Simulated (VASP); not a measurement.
# SbRh3 (Pm-3m) in VASP: further runs

The runs below take SbRh3 through single point, with r2SCAN.

Everything below comes from runs of VASP 6.6.1. Logs are shortened: lines on timing, memory, paths and dates and some standing lists are left out, and cuts for length are marked.

## 1. The cell of the first run

The structure is cubic, space group Pm-3m (No. 221). The conventional cell has a = 3.929 Å, b = 3.929 Å, c = 3.929 Å, α = 90.00°, β = 90.00°, γ = 90.00°. Within 3.7 Å of Sb (site symmetry m-3m) lie 12 Rh at 2.78 Å. Within 3.7 Å of Rh (site symmetry 4/mmm) lie 4 Sb at 2.78 Å and 8 Rh at 2.78 Å.

## 2. Single point, r2SCAN

POSCAR reads:

```
SbRh3
1.0
    3.9288484900      0.0000000000      0.0000000000
    0.0000000000      3.9288484900      0.0000000000
    0.0000000000      0.0000000000      3.9288484900
Sb Rh
1 3
Direct
    0.0000000000      0.0000000000      0.0000000000
    0.5000000000      0.5000000000      0.0000000000
    0.5000000000      0.0000000000      0.5000000000
    0.0000000000      0.5000000000      0.5000000000
```

INCAR.step1 reads:

```
SYSTEM = SbRh3
PREC     = Accurate       ! precision mode
ENCUT    = 550            ! plane-wave cutoff, eV
ISMEAR   = 0              ! smearing method
SIGMA    = 0.1            ! smearing width, eV
LREAL    = .False.        ! projectors in reciprocal space
LASPH    = .True.         ! aspherical terms in the spheres
NELM     = 120            ! most SCF steps
NBANDS   = 33             ! bands
GGA      = PE             ! functional
ALGO     = Normal         ! electronic algorithm
EDIFF    = 1E-5           ! SCF threshold, eV
LWAVE    = .True.         ! write WAVECAR
LCHARG   = .False.        ! write CHGCAR
GGA_COMPAT= .False.
```

INCAR.step2 reads:

```
SYSTEM = SbRh3
PREC     = Accurate       ! precision mode
ENCUT    = 550            ! plane-wave cutoff, eV
EDIFF    = 1E-6           ! SCF threshold, eV
ISMEAR   = 0              ! smearing method
SIGMA    = 0.1            ! smearing width, eV
LREAL    = .False.        ! projectors in reciprocal space
LASPH    = .True.         ! aspherical terms in the spheres
NELM     = 120            ! most SCF steps
ALGO     = Normal         ! electronic algorithm
ISIF     = 2              ! what is computed and relaxed
LWAVE    = .False.        ! write WAVECAR
LCHARG   = .False.        ! write CHGCAR
METAGGA  = R2SCAN         ! meta-GGA
LMIXTAU  = .True.       
NBANDS   = 33             ! bands
ISTART   = 1            
GGA_COMPAT= .False.
```

KPOINTS reads:

```
Automatic mesh
0
Gamma
  3 3 3
  0 0 0
```

Potentials or basis: VASP PAW PBE potentials, release 64 (Sb, Rh_pv).

Run with:

```console
cat potpaw_PBE.64/Sb/POTCAR potpaw_PBE.64/Rh_pv/POTCAR > POTCAR
cp INCAR.step1 INCAR
mpirun -np 1 vasp_std > vasp.out
cp INCAR.step2 INCAR
mpirun -np 1 vasp_std > vasp.out
```

OUTCAR:

```text
SYSTEM = SbRh3
   PREC = Accurate
   ENCUT = 550
   EDIFF = 1E-6
   ISMEAR = 0
   LREAL = .False.
   LASPH = .True.
   NELM = 120
   ISIF = 2
   METAGGA = R2SCAN
   ISTART = 1

 ion  position               nearest neighbor table
   1  0.000  0.000  0.000-   2 2.78   3 2.78   4 2.78   3 2.78   4 2.78   2 2.78   4 2.78   4 2.78
                             2 2.78   3 2.78   3 2.78   2 2.78
   2  0.500  0.500  0.000-   1 2.78   3 2.78   4 2.78   3 2.78   4 2.78   1 2.78   3 2.78   3 2.78
                             1 2.78   4 2.78   4 2.78   1 2.78
   3  0.500  0.000  0.500-   1 2.78   2 2.78   4 2.78   1 2.78   2 2.78   2 2.78   4 2.78   2 2.78
                             1 2.78   4 2.78   1 2.78   4 2.78
   4  0.000  0.500  0.500-   1 2.78   2 2.78   3 2.78   1 2.78   2 2.78   1 2.78   3 2.78   1 2.78
                             2 2.78   3 2.78   2 2.78   3 2.78

  LATTYP: Found a simple cubic cell.
 ALAT       =     3.9288484900

  Lattice vectors:

 A1 = (   3.9288484900,   0.0000000000,   0.0000000000)
 A2 = (   0.0000000000,   3.9288484900,   0.0000000000)
 A3 = (   0.0000000000,   0.0000000000,   3.9288484900)

Analysis of symmetry for initial positions (statically):
=====================================================================
 Subroutine PRICEL returns:
 Original cell was already a primitive cell.

 Routine SETGRP: Setting up the symmetry group for a
 simple cubic supercell.

 Subroutine GETGRP returns: Found 48 space group operations
 (whereof 48 operations were pure point group operations)
 out of a pool of 48 trial point group operations.

The static configuration has the point symmetry O_h .

Analysis of symmetry for dynamics (positions and initial velocities):
=====================================================================
 Subroutine PRICEL returns:
 Original cell was already a primitive cell.

 Routine SETGRP: Setting up the symmetry group for a
 simple cubic supercell.

 Subroutine GETGRP returns: Found 48 space group operations
 (whereof 48 operations were pure point group operations)
 out of a pool of 48 trial point group operations.

The dynamic configuration has the point symmetry O_h .

 Subroutine INISYM returns: Found 48 space group operations
 (whereof 48 operations are pure point group operations),
 and found     1 'primitive' translations

[... 76 lines left out ...]
   NELM   =    120;   NELMIN=  2; NELMDL=  0     # of ELM steps
   EDIFF  = 0.1E-05   stopping-criterion for ELM
   LREAL  =      F    real-space projection
   EDIFFG = 0.1E-04   stopping-criterion for IOM
   NSW    =      0    number of steps for IOM
   IBRION =     -1    ionic relax: 0-MD 1-quasi-New 2-CG
   NFREE  =      0    steps in history (QN), initial steepest desc. (CG)
   ISIF   =      2    stress and relaxation
   ISYM   =      2    0-nonsym 1-usesym 2-fastsym
   POTIM  = 0.5000    time-step for ionic-motion
   TEBEG  =    0.0;   TEEND  =   0.0 temperature during run
   PSTRESS=    0.0 pullay stress
   NELECT =      50.0000    total number of electrons
   NUPDOWN=      -1.0000    fix difference up-down
   EMIN   =  10.00;   EMAX   =-10.00  energy-range for DOS
   EFERMI =   0.00;   METHOD = LEGACY
   ISMEAR =     0;   SIGMA  =   0.10  broadening in eV -4-tet -1-fermi 0-gaus
   EFERMI_NEDOS =   21; number of points for ismear=-14 and -15
   IALGO  =     38    algorithm
   IMIX   =      4    mixing-type and parameters
     AMIX     =   0.40;   BMIX     =  1.00
     AMIX_MAG =   1.60;   BMIX_MAG =  1.00
  volume/ion in A,a.u.               =      15.16       102.31
  Fermi-wavevector in a.u.,A,eV,Ry     =   1.535087  2.900893 32.062005  2.356491
  Thomas-Fermi vector in A             =   2.641924
   LORBIT       =      0    0 simple, 1 ext, 2 COOP (PROOUT), +10 PAW based schemes
   METAGGA = R2SCAN    functional components
   LHFCALC =     F    Hartree Fock is set to
   AEXX    =    0.0000 exact exchange contribution
   IVDW    =     0    specifies the selected vdW correction
   LEPSILON=     F    determine dielectric tensor
   LRPA    =     F    only Hartree local field effects (RPA)
 non-spin polarized calculation
 Gauss-broadening in eV      SIGMA  =   0.10
  energy-cutoff  :      550.00
  volume of cell :       60.65
 maximum number of plane-waves:      1791
 NGX is ok and might be reduce to    30
   NGX = 15   NGY = 15   NGZ = 15

 number of electron      49.9999976 magnetization

 Free energy of the ion-electron system (eV)
  ---------------------------------------------------
  ext. energy  EPLUGINS =         0.00000000
  ---------------------------------------------------
  free energy    TOTEN  =       -99.14872274 eV

  energy without entropy =      -99.10446431  energy(sigma->0) =      -99.12659352

 E-fermi :  11.8620     XC(G=0): -14.2799

 val. band max:       11.8390887931   @ k =   0.3333   0.3333   0.0000
 cond. band min:      11.9037757196   @ k =   0.3333   0.3333   0.3333
 fundamental gap:      0.0646869266
 Fermi energy:        11.8619741967

 k-point     1 :       0.0000    0.0000    0.0000
  band No.  band energies     occupation
      1     -35.8266      2.00000
      2     -35.8266      2.00000
      3     -35.8266      2.00000
      4     -35.6220      2.00000
      5     -35.6220      2.00000
      6     -35.6220      2.00000
[... 133 lines left out ...]
     32      21.1830      0.00000
     33      22.9929      0.00000

------------------------ aborting loop because EDIFF is reached ----------------------------------------

  FORCE on cell =-STRESS in cart. coord.  units (eV):
  Direction    XX          YY          ZZ          XY          YZ          ZX
  --------------------------------------------------------------------------------------
  -------------------------------------------------------------------------------------
  Total       -0.0217095     -0.0217095     -0.0217095     -0.0000000     -0.0000000     -0.0000000
  in kB       -0.5735405     -0.5735405     -0.5735405     -0.0000000     -0.0000000     -0.0000000
  external PRESSURE =      -0.5735405 kB  Pullay stress =       0.0000000 kB

 VOLUME and BASIS-vectors are now :
 -----------------------------------------------------------------------------
  energy-cutoff  :      550.00
  volume of cell :       60.65
      direct lattice vectors                 reciprocal lattice vectors
     3.928848490  0.000000000  0.000000000     0.254527504  0.000000000  0.000000000
     0.000000000  3.928848490  0.000000000     0.000000000  0.254527504  0.000000000
     0.000000000  0.000000000  3.928848490     0.000000000  0.000000000  0.254527504

 POSITION                                       TOTAL-FORCE (eV/Angst)
 -----------------------------------------------------------------------------------
      0.00000      0.00000      0.00000         0.000000      0.000000      0.000000
      1.96442      1.96442      0.00000         0.000000      0.000000      0.000000
      1.96442      0.00000      1.96442         0.000000      0.000000      0.000000
      0.00000      1.96442      1.96442         0.000000      0.000000      0.000000
 -----------------------------------------------------------------------------------
    total drift:                                0.000000      0.000000     -0.000000

  FREE ENERGIE OF THE ION-ELECTRON SYSTEM (eV)
  ---------------------------------------------------
  free  energy   TOTEN  =       -99.1487227364 eV

  energy  without entropy=      -99.1044643067  energy(sigma->0) =      -99.12659352
```

OUTCAR.step1:

```text
SYSTEM = SbRh3
   PREC = Accurate
   ENCUT = 550
   ISMEAR = 0
   LREAL = .False.
   LASPH = .True.
[... 354 lines left out ...]
      1.96442      1.96442      0.00000         0.000000      0.000000      0.000000
      1.96442      0.00000      1.96442         0.000000      0.000000      0.000000
      0.00000      1.96442      1.96442         0.000000      0.000000      0.000000
 -----------------------------------------------------------------------------------
    total drift:                                0.000000      0.000000     -0.000000

  FREE ENERGIE OF THE ION-ELECTRON SYSTEM (eV)
  ---------------------------------------------------
  free  energy   TOTEN  =       -26.8400060001 eV

  energy  without entropy=      -26.7884010769  energy(sigma->0) =      -26.81420354
```

OSZICAR.step1:

```text
N       E                     dE             d eps       ncg     rms          rms(c)
DAV:   1     0.607853801524E+03    0.60785E+03   -0.29909E+04   264   0.169E+03
DAV:   2    -0.974101429863E+01   -0.61759E+03   -0.59987E+03   296   0.520E+02
DAV:   3    -0.275101928224E+02   -0.17769E+02   -0.17485E+02   287   0.981E+01
DAV:   4    -0.277655350166E+02   -0.25534E+00   -0.25501E+00   310   0.122E+01
DAV:   5    -0.277716217297E+02   -0.60867E-02   -0.60866E-02   300   0.187E+00    0.155E+01
DAV:   6    -0.269904057955E+02    0.78122E+00   -0.29998E+00   283   0.138E+01    0.627E+00
DAV:   7    -0.268755310962E+02    0.11487E+00   -0.28344E-01   264   0.385E+00    0.414E+00
DAV:   8    -0.268420839368E+02    0.33447E-01   -0.14671E-01   302   0.267E+00    0.700E-01
DAV:   9    -0.268402789498E+02    0.18050E-02   -0.56583E-03   285   0.651E-01    0.269E-01
DAV:  10    -0.268400301561E+02    0.24879E-03   -0.78879E-04   292   0.175E-01    0.924E-02
DAV:  11    -0.268400055657E+02    0.24590E-04   -0.98452E-05   283   0.772E-02    0.123E-02
DAV:  12    -0.268400060001E+02   -0.43439E-06   -0.43120E-06   181   0.169E-02
   1 F= -.26840006E+02 E0= -.26814204E+02  d E =-.516049E-01
```

Wall time 66 s (1 thread of Intel Xeon 8481C, shared host); peak memory 0.17 GiB.

Results:

- Free energy: -99.1487 eV
- Pressure: -0.1 GPa
- Band gap on the k mesh: zero (bands 25 and 26 overlap by 0.59 eV)

Levels at points of the mesh, in eV from the Fermi level:
```tsv
k point	band 20	band 21	band 22	band 23	band 24	band 25	band 26	band 27	band 28	band 29
(0.00, 0.00, 0.00)	-1.57	-1.57	-1.57	-0.23	-0.23	0.57	1.16	1.16	1.16	3.58
```

Caveat: the k points lie up to 0.53 Å⁻¹ apart, too coarse for converged energies and pressures of a metal; the PAW data sets were made with another functional, which shifts forces and pressure a little; spin-orbit coupling is left out, which moves the levels of the heavy elements.

(Part 1 of 3 ends here.)

The gap in the log of VASP goes by the Fermi energy; the results here count the filled bands.